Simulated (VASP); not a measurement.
# ZnIn2O4 (Fd-3m) in VASP: notebook, part 2 of 2

VASP 6.6.1.

### Step 3. Single point, r2SCAN (11.55 Å³/atom)

This run uses another cell than the first one, of 11.55 Å³/atom.

File POSCAR:

```
ZnIn2O4
1.0
    0.0000000000      4.3244199592      4.3244199592
    4.3244199592      0.0000000000      4.3244199592
    4.3244199592      4.3244199592      0.0000000000
Zn In O
2 4 8
Direct
    0.2500000000      0.2500000000      0.2500000000
    0.0000000000      0.0000000000      0.0000000000
    0.6250000000      0.6250000000      0.1250000000
    0.6250000000      0.1250000000      0.6250000000
    0.1250000000      0.6250000000      0.6250000000
    0.6250000000      0.6250000000      0.6250000000
    0.3793834497      0.3793834497      0.3793834497
    0.8618496509      0.3793834497      0.3793834497
    0.3793834497      0.8618496509      0.3793834497
    0.3793834497      0.3793834497      0.8618496509
    0.8706165503      0.8706165503      0.3881503491
    0.8706165503      0.3881503491      0.8706165503
    0.8706165503      0.8706165503      0.8706165503
    0.3881503491      0.8706165503      0.8706165503
```

File INCAR.step1:

```
  PREC = Accurate
  ENCUT = 520
  ISMEAR = 0
  SIGMA = 0.02
  LREAL = False
  LASPH = True
  NELM = 80
  NBANDS = 75
  GGA = PE
  ALGO = Normal
  EDIFF = 1E-4
  LWAVE = True
  LCHARG = False
```

File INCAR.step2:

```
  PREC = Accurate
  ENCUT = 520
  EDIFF = 1E-6
  ISMEAR = 0
  SIGMA = 0.02
  LREAL = False
  LASPH = True
  NELM = 80
  ALGO = Normal
  ISIF = 2
  LWAVE = False
  LCHARG = False
  METAGGA = R2SCAN
  LMIXTAU = True
  NBANDS = 75
  ISTART = 1
```

File KPOINTS:

```
regular mesh
0
Gamma
  6 6 6
```

Potentials or basis: VASP PAW PBE potentials, release 64 (Zn, In_d, O).

On the command line:

```sh
> cat potpaw_PBE.64/Zn/POTCAR potpaw_PBE.64/In_d/POTCAR potpaw_PBE.64/O/POTCAR > POTCAR
> cp INCAR.step1 INCAR
> mpirun -np 1 vasp_std > vasp.out
> cp INCAR.step2 INCAR
> mpirun -np 1 vasp_std > vasp.out
```

OUTCAR:

```text
PREC = Accurate
   ENCUT = 520
   EDIFF = 1E-6
   ISMEAR = 0
   LREAL = False
   LASPH = True
   NELM = 80
   ISIF = 2
   METAGGA = R2SCAN
   ISTART = 1

 ion  position               nearest neighbor table
   1  0.250  0.250  0.250-   8 1.94   9 1.94  10 1.94   7 1.94
   2  0.000  0.000  0.000-  11 1.94  12 1.94  14 1.94  13 1.94
   3  0.625  0.625  0.125-   7 2.12   8 2.12   9 2.12  12 2.12  13 2.12  14 2.12   6 3.06   4 3.06
                             5 3.06   6 3.06   4 3.06   5 3.06
   4  0.625  0.125  0.625-   7 2.12   8 2.12  10 2.12  11 2.12  13 2.12  14 2.12   6 3.06   3 3.06
                             3 3.06   5 3.06   6 3.06   5 3.06
   5  0.125  0.625  0.625-   7 2.12   9 2.12  10 2.12  11 2.12  12 2.12  13 2.12   6 3.06   3 3.06
                             4 3.06   3 3.06   4 3.06   6 3.06
   6  0.625  0.625  0.625-   8 2.12   9 2.12  10 2.12  11 2.12  12 2.12  14 2.12   3 3.06   4 3.06
                             5 3.06   3 3.06   4 3.06   5 3.06
   7  0.379  0.379  0.379-   1 1.94   3 2.12   4 2.12   5 2.12
   8  0.862  0.379  0.379-   1 1.94   3 2.12   4 2.12   6 2.12
   9  0.379  0.862  0.379-   1 1.94   3 2.12   5 2.12   6 2.12
[... 1449 lines left out ...]
  FORCE on cell =-STRESS in cart. coord.  units (eV):
  Direction    XX          YY          ZZ          XY          YZ          ZX
  --------------------------------------------------------------------------------------
  -------------------------------------------------------------------------------------
  Total       20.1401593     20.1401593     20.1401593      0.0000000      0.0000000     -0.0000000
  in kB      199.5078090    199.5078090    199.5078090      0.0000000      0.0000000     -0.0000000
  external PRESSURE =     199.5078090 kB  Pullay stress =       0.0000000 kB

 VOLUME and BASIS-vectors are now :
 -----------------------------------------------------------------------------
  energy-cutoff  :      520.00
  volume of cell :      161.74
      direct lattice vectors                 reciprocal lattice vectors
     0.000000000  4.324419959  4.324419959    -0.115622443  0.115622443  0.115622443
     4.324419959  0.000000000  4.324419959     0.115622443 -0.115622443  0.115622443
     4.324419959  4.324419959  0.000000000     0.115622443  0.115622443 -0.115622443

 POSITION                                       TOTAL-FORCE (eV/Angst)
 -----------------------------------------------------------------------------------
      2.16221      2.16221      2.16221        -0.000000     -0.000000     -0.000000
      0.00000      0.00000      0.00000        -0.000000     -0.000000     -0.000000
      3.24331      3.24331      5.40552        -0.000000     -0.000000     -0.000000
      3.24331      5.40552      3.24331        -0.000000     -0.000000     -0.000000
      5.40552      3.24331      3.24331        -0.000000     -0.000000     -0.000000
      5.40552      5.40552      5.40552        -0.000000     -0.000000     -0.000000
      3.28123      3.28123      3.28123        -0.026318     -0.026318     -0.026318
      3.28123      5.36761      5.36761        -0.026318      0.026318      0.026318
      5.36761      3.28123      5.36761         0.026318     -0.026318      0.026318
      5.36761      5.36761      3.28123         0.026318      0.026318     -0.026318
      5.44344      5.44344      7.52982        -0.026318     -0.026318      0.026318
      5.44344      7.52982      5.44344        -0.026318      0.026318     -0.026318
      7.52982      7.52982      7.52982         0.026318      0.026318      0.026318
      7.52982      5.44344      5.44344         0.026318     -0.026318     -0.026318
 -----------------------------------------------------------------------------------
    total drift:                                0.000000      0.000000      0.000000

  FREE ENERGIE OF THE ION-ELECTRON SYSTEM (eV)
  ---------------------------------------------------
  free  energy   TOTEN  =      -179.5406317660 eV

  energy  without entropy=     -179.5406317660  energy(sigma->0) =     -179.54063177
```

OUTCAR.step1:

```text
PREC = Accurate
   ENCUT = 520
   ISMEAR = 0
   LREAL = False
   LASPH = True
[... 1496 lines left out ...]
      5.44344      5.44344      7.52982        -0.099781     -0.099781      0.099781
      5.44344      7.52982      5.44344        -0.099781      0.099781     -0.099781
      7.52982      7.52982      7.52982         0.099781      0.099781      0.099781
      7.52982      5.44344      5.44344         0.099781     -0.099781     -0.099781
 -----------------------------------------------------------------------------------
    total drift:                                0.000000      0.000000     -0.000000

  FREE ENERGIE OF THE ION-ELECTRON SYSTEM (eV)
  ---------------------------------------------------
  free  energy   TOTEN  =       -71.5152568540 eV

  energy  without entropy=      -71.5152568540  energy(sigma->0) =      -71.51525685
```

OSZICAR.step1:

```text
N       E                     dE             d eps       ncg     rms          rms(c)
DAV:   1     0.186936993577E+04    0.18694E+04   -0.56603E+04  2456   0.248E+03
DAV:   2     0.338972586349E+03   -0.15304E+04   -0.14579E+04  2456   0.694E+02
DAV:   3    -0.446532565968E+02   -0.38363E+03   -0.36928E+03  2552   0.295E+02
DAV:   4    -0.833592031549E+02   -0.38706E+02   -0.38128E+02  3160   0.996E+01
DAV:   5    -0.846011818956E+02   -0.12420E+01   -0.12344E+01  3000   0.189E+01    0.296E+01
DAV:   6    -0.707834433250E+02    0.13818E+02   -0.42348E+01  4384   0.749E+01    0.209E+01
DAV:   7    -0.716347350275E+02   -0.85129E+00   -0.11571E+01  2720   0.151E+01    0.796E+00
DAV:   8    -0.715299767116E+02    0.10476E+00   -0.70285E-01  4152   0.716E+00    0.401E+00
DAV:   9    -0.715144666306E+02    0.15510E-01   -0.13363E-01  4400   0.645E+00    0.622E-01
DAV:  10    -0.715146020874E+02   -0.13546E-03   -0.26991E-02  3528   0.195E+00    0.236E-01
DAV:  11    -0.715148144094E+02   -0.21232E-03   -0.76567E-03  3752   0.592E-01    0.189E-01
DAV:  12    -0.715152860899E+02   -0.47168E-03   -0.15910E-03  2400   0.228E-01    0.882E-02
DAV:  13    -0.715152568540E+02    0.29236E-04   -0.62401E-05  1720   0.104E-01
   1 F= -.71515257E+02 E0= -.71515257E+02  d E =-.188498E-28
```

It took 11 min on 1 thread of Intel Xeon 6975P-C (Granite Rapids), shared host; peak memory 0.44 GiB.

Results:

- Free energy: -179.5406 eV
- Pressure: 20.0 GPa
- Largest force: 0.046 eV/Å
- Band gap on the k mesh: 2.37 eV (least direct gap 2.40 eV)

Forces on the atoms (eV/Å):
```
Zn   0.000  0.000  0.000
Zn   0.000  0.000  0.000
In   0.000  0.000  0.000
In   0.000  0.000  0.000
In   0.000  0.000  0.000
In   0.000  0.000  0.000
O   -0.026 -0.026 -0.026
O   -0.026  0.026  0.026
O    0.026 -0.026  0.026
O    0.026  0.026 -0.026
O   -0.026 -0.026  0.026
O   -0.026  0.026 -0.026
O    0.026  0.026  0.026
O    0.026 -0.026 -0.026
```

Levels at points of the mesh, in eV from the valence-band top:
```tsv
k point	band 60	band 61	band 62	band 63	band 64	band 65
(0.00, 0.00, 0.00)	-0.23	-0.03	-0.03	2.37	5.94	6.70
(0.50, 0.00, 0.00)	-0.44	0.00	0.00	5.10	5.47	7.88
(0.50, 0.50, 0.00)	-0.32	-0.20	-0.20	6.02	6.02	7.98
```

Caveat: the cell stands under pressure; the PAW data sets were made with another functional, which shifts forces and pressure a little; spin-orbit coupling is left out, which moves the levels of the heavy elements. A k mesh can miss the band edges.
